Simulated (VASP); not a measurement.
# Li2RhN2 (P-3m1) in VASP: relaxation of volume and atoms at fixed shape with PBE

Aim: the relaxation of volume and atoms at fixed shape of Li2RhN2 with PBE.

Program: VASP 6.6.1. These are calculated values, not measurements. Logs are shortened: lines on timing, memory, paths and dates and some standing lists are left out, and cuts for length are marked.

**1. The cell of the first run**

Symmetry: P-3m1, No. 164, trigonal system. Conventional cell: a = 3.221 Å, b = 3.221 Å, c = 5.076 Å, α = 90.00°, β = 90.00°, γ = 120.00°. Within 2.7 Å of Li (site symmetry 3m) lie 4 N at 2.00 to 2.21 Å and 3 Li at 2.38 Å and 3 Rh at 2.59 Å. Within 2.8 Å of Rh (site symmetry -3m) lie 6 N at 2.14 Å and 6 Li at 2.59 Å. Within 2.7 Å of N (site symmetry 3m) lie 4 Li at 2.00 to 2.21 Å and 3 Rh at 2.14 Å.

**2. Relaxation of volume and atoms at fixed shape, PBE**

INCAR

```
PREC = Accurate ; ENCUT = 750
EDIFF = 1E-7 ; ISMEAR = -1
SIGMA = 0.05 ; LREAL = False
LASPH = True ; NELM = 120
ALGO = Normal ; ISIF = 8
LWAVE = False ; LCHARG = False
GGA = PE ; IBRION = 2
NSW = 60 ; EDIFFG = -0.02
GGA_COMPAT = False ; NELMIN = 4
```

KPOINTS

```
regular mesh
0
Gamma
  7 7 4
```

POSCAR

```
Li2RhN2
1.0
    3.2214626400      0.0000000000      0.0000000000
   -1.6107313200      2.7898684800      0.0000000000
    0.0000000000      0.0000000000      5.0759660500
Li Rh N
2 1 2
Direct
    0.6666666667      0.3333333333      0.3544900000
    0.3333333333      0.6666666667      0.6455100000
    0.0000000000      0.0000000000      0.0000000000
    0.6666666667      0.3333333333      0.7906920000
    0.3333333333      0.6666666667      0.2093080000
```

Potentials or basis: VASP PAW PBE potentials, release 64 (Li_sv, Rh_pv, N).

Run with:

```console
cat potpaw_PBE.64/Li_sv/POTCAR potpaw_PBE.64/Rh_pv/POTCAR potpaw_PBE.64/N/POTCAR > POTCAR
mpirun -np 1 vasp_std > vasp.out
```

OUTCAR:

```text
PREC = Accurate
   ENCUT = 750
   EDIFF = 1E-7
   ISMEAR = -1
   LREAL = False
   LASPH = True
   NELM = 120
   ISIF = 8
   GGA = PE
   IBRION = 2
   NSW = 60
   EDIFFG = -0.02
   NELMIN = 4

 ion  position               nearest neighbor table
   1  0.667  0.333  0.354-   5 2.00   5 2.00   5 2.00   2 2.38   2 2.38   2 2.38   3 2.59   3 2.59
                             3 2.59
   2  0.333  0.667  0.646-   4 2.00   4 2.00   4 2.00   1 2.38   1 2.38   1 2.38   3 2.59   3 2.59
                             3 2.59
   3  0.000  0.000  0.000-   5 2.14   4 2.14   5 2.14   4 2.14   4 2.14   5 2.14   2 2.59   1 2.59
                             2 2.59   1 2.59   2 2.59   1 2.59
   4  0.667  0.333  0.791-   2 2.00   2 2.00   2 2.00   3 2.14   3 2.14   3 2.14
   5  0.333  0.667  0.209-   1 2.00   1 2.00   1 2.00   3 2.14   3 2.14   3 2.14

  LATTYP: Found a hexagonal cell.
 ALAT       =     3.2214626400
 C/A-ratio  =     1.5756712454

  Lattice vectors:

 A1 = (   3.2214626400,   0.0000000000,   0.0000000000)
 A2 = (  -1.6107313200,   2.7898684800,   0.0000000000)
 A3 = (   0.0000000000,   0.0000000000,   5.0759660500)

Analysis of symmetry for initial positions (statically):
=====================================================================
 Subroutine PRICEL returns:
 Original cell was already a primitive cell.

 Routine SETGRP: Setting up the symmetry group for a
 hexagonal supercell.

 Subroutine GETGRP returns: Found 12 space group operations
 (whereof 12 operations were pure point group operations)
 out of a pool of 24 trial point group operations.

The static configuration has the point symmetry D_3d.

Analysis of symmetry for dynamics (positions and initial velocities):
=====================================================================
 Subroutine PRICEL returns:
 Original cell was already a primitive cell.

 Routine SETGRP: Setting up the symmetry group for a
 hexagonal supercell.

 Subroutine GETGRP returns: Found 12 space group operations
 (whereof 12 operations were pure point group operations)
 out of a pool of 24 trial point group operations.

The dynamic configuration has the point symmetry D_3d.

 Subroutine INISYM returns: Found 12 space group operations
 (whereof 12 operations are pure point group operations),
[... 101 lines left out ...]
   NELM   =    120;   NELMIN=  4; NELMDL= -5     # of ELM steps
   EDIFF  = 0.1E-06   stopping-criterion for ELM
   LREAL  =      F    real-space projection
   EDIFFG = -.2E-01   stopping-criterion for IOM
   NSW    =     60    number of steps for IOM
   IBRION =      2    ionic relax: 0-MD 1-quasi-New 2-CG
   NFREE  =      1    steps in history (QN), initial steepest desc. (CG)
   ISIF   =      8    stress and relaxation
   ISYM   =      2    0-nonsym 1-usesym 2-fastsym
   POTIM  = 0.5000    time-step for ionic-motion
   TEBEG  =    0.0;   TEEND  =   0.0 temperature during run
   PSTRESS=    0.0 pullay stress
   NELECT =      31.0000    total number of electrons
   NUPDOWN=      -1.0000    fix difference up-down
   EMIN   =  10.00;   EMAX   =-10.00  energy-range for DOS
   EFERMI =   0.00;   METHOD = LEGACY
   ISMEAR =    -1;   SIGMA  =   0.05  broadening in eV -4-tet -1-fermi 0-gaus
   EFERMI_NEDOS =   21; number of points for ismear=-14 and -15
   IALGO  =     38    algorithm
   IMIX   =      4    mixing-type and parameters
     AMIX     =   0.40;   BMIX     =  1.00
     AMIX_MAG =   1.60;   BMIX_MAG =  1.00
  volume/ion in A,a.u.               =       9.12        61.57
  Fermi-wavevector in a.u.,A,eV,Ry     =   1.439274  2.719834 28.184609  2.071510
  Thomas-Fermi vector in A             =   2.558148
   LORBIT       =      0    0 simple, 1 ext, 2 COOP (PROOUT), +10 PAW based schemes
   GGA     = PE    functional components
   LHFCALC =     F    Hartree Fock is set to
   AEXX    =    0.0000 exact exchange contribution
   IVDW    =     0    specifies the selected vdW correction
   LEPSILON=     F    determine dielectric tensor
   LRPA    =     F    only Hartree local field effects (RPA)
 conjugate gradient relaxation of ions
 non-spin polarized calculation
  energy-cutoff  :      750.00
  volume of cell :       45.62
 maximum number of plane-waves:      2140
 NGX is ok and might be reduce to    30
   NGX = 15   NGY = 15   NGZ = 23

--------------------------------------- Ionic step        1  -------------------------------------------

 number of electron      31.0000009 magnetization

 Free energy of the ion-electron system (eV)
  ---------------------------------------------------
  ext. energy  EPLUGINS =         0.00000000
  ---------------------------------------------------
  free energy    TOTEN  =       -28.18435738 eV

  energy without entropy =      -28.16423440  energy(sigma->0) =      -28.17429589

------------------------ aborting loop because EDIFF is reached ----------------------------------------

  FORCE on cell =-STRESS in cart. coord.  units (eV):
  Direction    XX          YY          ZZ          XY          YZ          ZX
  --------------------------------------------------------------------------------------
  -------------------------------------------------------------------------------------
  Total       -0.8920212     -0.8920212     -0.4272173      0.0000000      0.0000000      0.0000000
  in kB      -31.3278240    -31.3278240    -15.0038914      0.0000000      0.0000000      0.0000000
  external PRESSURE =     -25.8865131 kB  Pullay stress =       0.0000000 kB
[... 143 lines left out ...]
--------------------------------------- Ionic step        5  -------------------------------------------

 number of electron      31.0000007 magnetization

 Free energy of the ion-electron system (eV)
  ---------------------------------------------------
  ext. energy  EPLUGINS =         0.00000000
  ---------------------------------------------------
  free energy    TOTEN  =       -28.19020499 eV

  energy without entropy =      -28.17070672  energy(sigma->0) =      -28.18045585

 E-fermi :   6.4949     XC(G=0): -11.5881

 val. band max:        6.4272228267   @ k =   0.2857  -0.0000   0.0000
 cond. band min:       6.5308399424   @ k =   0.2857   0.2857   0.2500
 fundamental gap:      0.1036171157
 Fermi energy:         6.4949420415

 k-point     1 :       0.0000    0.0000    0.0000
  band No.  band energies     occupation
      1     -40.3849      2.00000
      2     -40.3452      2.00000
      3     -40.3452      2.00000
      4     -38.2937      2.00000
      5     -38.1544      2.00000
      6      -8.6265      2.00000
[... 505 lines left out ...]
      6      -7.4792      2.00000
[... 11 lines left out ...]
     18       9.1802      0.00000
     19      11.3946      0.00000

 [... further k-points ...]
[... 5 lines left out ...]
  --------------------------------------------------------------------------------------
  -------------------------------------------------------------------------------------
  Total       -0.0890893     -0.0890893      0.1707193      0.0000000      0.0000000     -0.0000000
  in kB       -3.1781606     -3.1781606      6.0902175      0.0000000      0.0000000     -0.0000000
  external PRESSURE =      -0.0887012 kB  Pullay stress =       0.0000000 kB
[... 20 lines left out ...]
  FREE ENERGIE OF THE ION-ELECTRON SYSTEM (eV)
  ---------------------------------------------------
  free  energy   TOTEN  =       -28.1902049873 eV

  energy  without entropy=      -28.1707067164  energy(sigma->0) =      -28.18045585

 reached required accuracy - stopping structural energy minimisation
```

Wall time 2.7 min (1 thread of Intel Xeon 8481C, shared host); peak memory 0.23 GiB.

Results:

| Quantity | Value |
| --- | --- |
| Free energy | -28.1902 eV |
| Relaxed volume | 8.98 Å³/atom |
| Relaxed cell | a = 3.205 Å, b = 3.205 Å, c = 5.050 Å, α = 90.00°, β = 90.00°, γ = 120.00° |
| Space group after relaxing (to 0.1 Å) | P-3m1 (No. 164) |
| Energy gained by relaxing | 1.2 meV/atom |
| Ionic steps | 5 |
| Pressure after relaxing | 0.0 GPa |
| Largest force after relaxing | 0.007 eV/Å |
| Band gap on the k mesh | zero (an odd number of electrons rules out a gap without spin polarisation) |

Forces on the atoms (eV/Å):
```
Li   0.000  0.000  0.007
Li   0.000  0.000 -0.007
Rh   0.000  0.000  0.000
N    0.000  0.000  0.002
N    0.000  0.000 -0.002
```

Step by step:
| step | energy change (eV) | largest force (eV/Å) | pressure (GPa) | volume (Å³) |
| --- | --- | --- | --- | --- |
| 1 | 0.0000 | 0.0657 | -2.59 | 45.62 |
| 2 | -0.0042 | 0.1184 | 1.28 | 44.65 |
| 3 | -0.0056 | 0.0600 | -0.04 | 44.97 |
| 4 | -0.0058 | 0.0250 | -0.02 | 44.94 |
| 5 | -0.0058 | 0.0066 | -0.01 | 44.91 |

Final structure:
```yaml
crystal:
  lattice:
    - [3.20470, 0.00000, 0.00000]
    - [-1.60235, 2.77536, 0.00000]
    - [0.00000, 0.00000, 5.04956]
  atoms:
    - { symbol: Li, position: [0.66667, 0.33333, 0.35383] }
    - { symbol: Li, position: [0.33333, 0.66667, 0.64617] }
    - { symbol: Rh, position: [0.00000, 0.00000, 0.00000] }
    - { symbol: N, position: [0.66667, 0.33333, 0.79010] }
    - { symbol: N, position: [0.33333, 0.66667, 0.20990] }
```

The gap in the log of VASP goes by the Fermi energy; the results here count the filled bands.